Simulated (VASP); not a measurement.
# La2GaCoO6 (P1) in VASP: single point with PBEsol

Aim: the single point of La2GaCoO6 with PBEsol.

All numbers are computed with VASP 6.6.1; they aren't measurements. Logs are shortened: lines on timing, memory, paths and dates and some standing lists are left out, and cuts for length are marked.

## Step 1: The cell of the first run

The typed cell holds 10 atoms: a = 5.364 Å, b = 5.364 Å, c = 5.364 Å, α = 61.07°, β = 61.07°, γ = 61.07°.

## Step 2: Single point, PBEsol, collinear spin

The input, INCAR:

```
ALGO = Normal ; EDIFF = 1E-7
ENCUT = 520 ; GGA = PS
ISIF = 2 ; ISMEAR = 0
ISPIN = 2 ; LASPH = True
LCHARG = False ; LMAXMIX = 6
LORBIT = 11 ; LREAL = False
LWAVE = False ; MAGMOM = 0.05 0 0 0 0 0 0 0 0 0
NBANDS = 55 ; NELM = 150
PREC = Accurate ; SIGMA = 0.05
```

The input, KPOINTS:

```
k-points
0
Gamma
  3 3 3
```

The input, POSCAR:

```
La2GaCoO6
1.0
    2.7252244447      1.5734090668      4.3438616755
   -2.7252244447      1.5734090668      4.3438616755
    0.0000000000     -3.1468181335      4.3438616755
Co Ga La O
1 1 2 6
Direct
    0.9995163147     -0.0285648789      1.0047132241
    0.5044412409      0.4705453171      0.5017549866
    0.2483116231      0.2391560469      0.2701621179
    0.7639630545      0.7401573088      0.7308552702
    0.6810683436      0.8039892284      0.2336166303
    0.2425065345      0.6970169886      0.7825078302
    0.8291751813      0.2491458912      0.6954444329
    0.7547958655      0.2517330801      0.1984963040
    0.1933067473      0.6938614824      0.2956829714
    0.3067487071      0.1836216007      0.7605396902
```

Potentials or basis: VASP PAW PBE potentials, release 64 (Co, Ga_d, La, O).

The run is started by

```bash
$ cat potpaw_PBE.64/Co/POTCAR potpaw_PBE.64/Ga_d/POTCAR potpaw_PBE.64/La/POTCAR potpaw_PBE.64/O/POTCAR > POTCAR
$ mpirun -np 1 vasp_std > vasp.out
```

OUTCAR:

```text
EDIFF = 1E-7
   ENCUT = 520
   GGA = PS
   ISIF = 2
   ISMEAR = 0
   ISPIN = 2
   LASPH = True
   LORBIT = 11
   LREAL = False
   NELM = 150
   PREC = Accurate

 ion  position               nearest neighbor table
   1  1.000  0.971  0.005-   8 1.83   9 1.89   7 1.89   5 1.90   6 1.90  10 2.00   4 3.22   4 3.22
                             3 3.25   3 3.27   3 3.34   4 3.39   3 3.40
   2  0.504  0.471  0.502-  10 1.87   6 1.95   5 2.00   9 2.00   8 2.01   7 2.02   3 3.12   4 3.24
                             4 3.29   4 3.30
   3  0.248  0.239  0.270-   7 2.30   5 2.37   9 2.38   6 2.58   8 2.58  10 2.66  10 2.74   8 2.82
                             2 3.12   1 3.25   1 3.27   1 3.34   1 3.40   4 3.68
   4  0.764  0.740  0.731-   9 2.37  10 2.46   7 2.57   6 2.60   8 2.61   5 2.68   5 2.75   6 2.79
                             7 2.82   1 3.22   1 3.22   2 3.24   2 3.29   2 3.30   1 3.39   3 3.68
   5  0.681  0.804  0.234-   1 1.90   2 2.00   3 2.37   4 2.68   4 2.75
   6  0.243  0.697  0.783-   1 1.90   2 1.95   3 2.58   4 2.60   4 2.79
   7  0.829  0.249  0.695-   1 1.89   2 2.02   3 2.30   4 2.57   4 2.82
   8  0.755  0.252  0.198-   1 1.83   2 2.01   3 2.58   4 2.61   3 2.82
   9  0.193  0.694  0.296-   1 1.89   2 2.00   4 2.37   3 2.38
  10  0.307  0.184  0.761-   2 1.87   1 2.00   4 2.46   3 2.66   3 2.74

  LATTYP: Found a trigonal (rhomboedric) cell.
 ALAT       =     5.3639163511
 COS(alpha) =     0.4837375308

  Lattice vectors:

 A1 = (   2.7252244447,   1.5734090668,   4.3438616755)
 A2 = (  -2.7252244447,   1.5734090668,   4.3438616755)
 A3 = (   0.0000000000,  -3.1468181335,   4.3438616755)

Analysis of symmetry for initial positions (statically):
=====================================================================
 Subroutine PRICEL returns:
 Original cell was already a primitive cell.

 Routine SETGRP: Setting up the symmetry group for a
 trigonal (rhombohedral) supercell.

 Subroutine GETGRP returns: Found  1 space group operations
 (whereof  1 operations were pure point group operations)
 out of a pool of 12 trial point group operations.

The static configuration has the point symmetry C_1 .

Analysis of symmetry for dynamics (positions and initial velocities):
=====================================================================
 Subroutine PRICEL returns:
 Original cell was already a primitive cell.

 Routine SETGRP: Setting up the symmetry group for a
 trigonal (rhombohedral) supercell.

 Subroutine GETGRP returns: Found  1 space group operations
 (whereof  1 operations were pure point group operations)
[... 179 lines left out ...]

 k-point     1 :       0.0000    0.0000    0.0000
  band No.  band energies     occupation
      1     -22.7326      1.00000
      2     -22.3284      1.00000
      3     -10.6574      1.00000
      4      -9.9909      1.00000
      5      -9.8457      1.00000
      6      -9.5452      1.00000
[... 759 lines left out ...]
     51      12.7051      0.00000
     52      12.7284      0.00000
 Fermi energy:         8.8320134192

 spin component 2

 k-point     1 :       0.0000    0.0000    0.0000
  band No.  band energies     occupation
      1     -22.7326      1.00000
      2     -22.3284      1.00000
      3     -10.6574      1.00000
      4      -9.9909      1.00000
      5      -9.8457      1.00000
      6      -9.5452      1.00000
[... 759 lines left out ...]
     51      12.7050      0.00000
     52      12.7284      0.00000
 [bands above 52 left out]

------------------------ aborting loop because EDIFF is reached ----------------------------------------

  FORCE on cell =-STRESS in cart. coord.  units (eV):
  Direction    XX          YY          ZZ          XY          YZ          ZX
  --------------------------------------------------------------------------------------
  -------------------------------------------------------------------------------------
  Total        2.2746588     -0.0278260      2.5899970      1.7806641     -0.2893681     -1.9449345
  in kB       32.6103663     -0.3989235     37.1311745     25.5282728     -4.1484897    -27.8833146
  external PRESSURE =      23.1142058 kB  Pullay stress =       0.0000000 kB

 VOLUME and BASIS-vectors are now :
 -----------------------------------------------------------------------------
  energy-cutoff  :      520.00
  volume of cell :      111.76
      direct lattice vectors                 reciprocal lattice vectors
     2.725224445  1.573409067  4.343861676     0.183471127  0.105927105  0.076736636
    -2.725224445  1.573409067  4.343861676    -0.183471127  0.105927105  0.076736636
     0.000000000 -3.146818134  4.343861676     0.000000000 -0.211854209  0.076736636

 POSITION                                       TOTAL-FORCE (eV/Angst)
 -----------------------------------------------------------------------------------
      0.07653      3.08628      8.58201         0.240915      1.103593     -0.047892
      0.09237     -0.04488      6.41476        -0.120479      0.658396      0.707315
      0.02495     -0.08316      3.29104         0.434587      0.981064     -1.162903
      0.06488      0.06673      9.70843        -0.018515     -0.960949      0.071467
     -0.33499      1.60145      7.46568         0.813827     -0.078932     -0.363017
     -1.23864     -0.98415      7.48027        -0.032097     -0.153215      0.038851
      1.58071     -0.49180      7.70499        -0.810812     -0.148296     -0.789025
      1.37096      0.95905      5.23446        -0.997703     -0.414031      1.474394
     -1.36412      0.46542      5.13814        -0.125970      0.054262      0.631617
      0.33555     -1.62173      5.43378         0.616247     -1.041892     -0.560807
 -----------------------------------------------------------------------------------
    total drift:                                0.000386     -0.000090      0.000124

  FREE ENERGIE OF THE ION-ELECTRON SYSTEM (eV)
  ---------------------------------------------------
  free  energy   TOTEN  =       -78.0125905381 eV

  energy  without entropy=      -78.0125905381  energy(sigma->0) =      -78.01259054

 total charge

# of ion       s       p       d       f       tot
--------------------------------------------------
    1        0.423   0.684   7.329   0.000   8.436
    2        0.678   0.775  10.293   0.000  11.745
    3        2.032   5.690   0.665   0.250   8.637
    4        2.025   5.687   0.596   0.224   8.532
    5        1.556   3.450   0.000   0.000   5.006
    6        1.550   3.465   0.000   0.000   5.015
    7        1.558   3.468   0.000   0.000   5.026
    8        1.552   3.460   0.000   0.000   5.013
    9        1.557   3.480   0.000   0.000   5.037
   10        1.553   3.467   0.000   0.000   5.020
--------------------------------------------------
tot         14.484  33.626  18.884   0.474  67.468

 magnetization (x)

# of ion       s       p       d       f       tot
--------------------------------------------------
    1        0.000   0.000  -0.000   0.000  -0.000
    2       -0.000  -0.000   0.000   0.000   0.000
    3       -0.000   0.000   0.000  -0.000   0.000
    4       -0.000  -0.000   0.000   0.000   0.000
    5       -0.000  -0.000   0.000   0.000  -0.000
    6       -0.000   0.000   0.000   0.000   0.000
    7        0.000   0.000   0.000   0.000   0.000
    8       -0.000   0.000   0.000   0.000  -0.000
    9        0.000  -0.000   0.000   0.000  -0.000
   10       -0.000  -0.000   0.000   0.000  -0.000
--------------------------------------------------
tot         -0.000  -0.000   0.000  -0.000  -0.000
```

Wall time 6.7 min (1 thread of AMD EPYC 7R43 (Zen 3), shared host); peak memory 0.31 GiB.

Results:

```yaml
Free_energy: -78.0126 eV
Pressure: 2.3 GPa
Largest_force: 1.828 eV/Å
Band_gap_on_the_k_mesh: 0.71 eV (least direct gap 0.77 eV)
Net_moment: 0.00 μB per cell
Valence_electrons_inside_the_program's_atomic_spheres: Co 8.44; Ga 11.74; La 8.64, 8.53; O 5.01, 5.03, 5.04, 5.02 (each value once)
```

Forces in eV/Å, atoms in the order of the input:
```
Co   0.241  1.104 -0.048
Ga  -0.120  0.658  0.707
La   0.435  0.981 -1.163
La  -0.019 -0.961  0.071
O    0.814 -0.079 -0.363
O   -0.032 -0.153  0.039
O   -0.811 -0.148 -0.789
O   -0.998 -0.414  1.474
O   -0.126  0.054  0.632
O    0.616 -1.042 -0.561
```

Caveat: the k points lie up to 0.47 Å⁻¹ apart; the atoms stand as in a frame of molecular dynamics; the PAW data sets were made with another functional, which shifts forces and pressure a little; spin-orbit coupling is left out, which moves the levels of the heavy elements; an odd mesh through Γ misses points on the zone boundary, where band edges can lie.
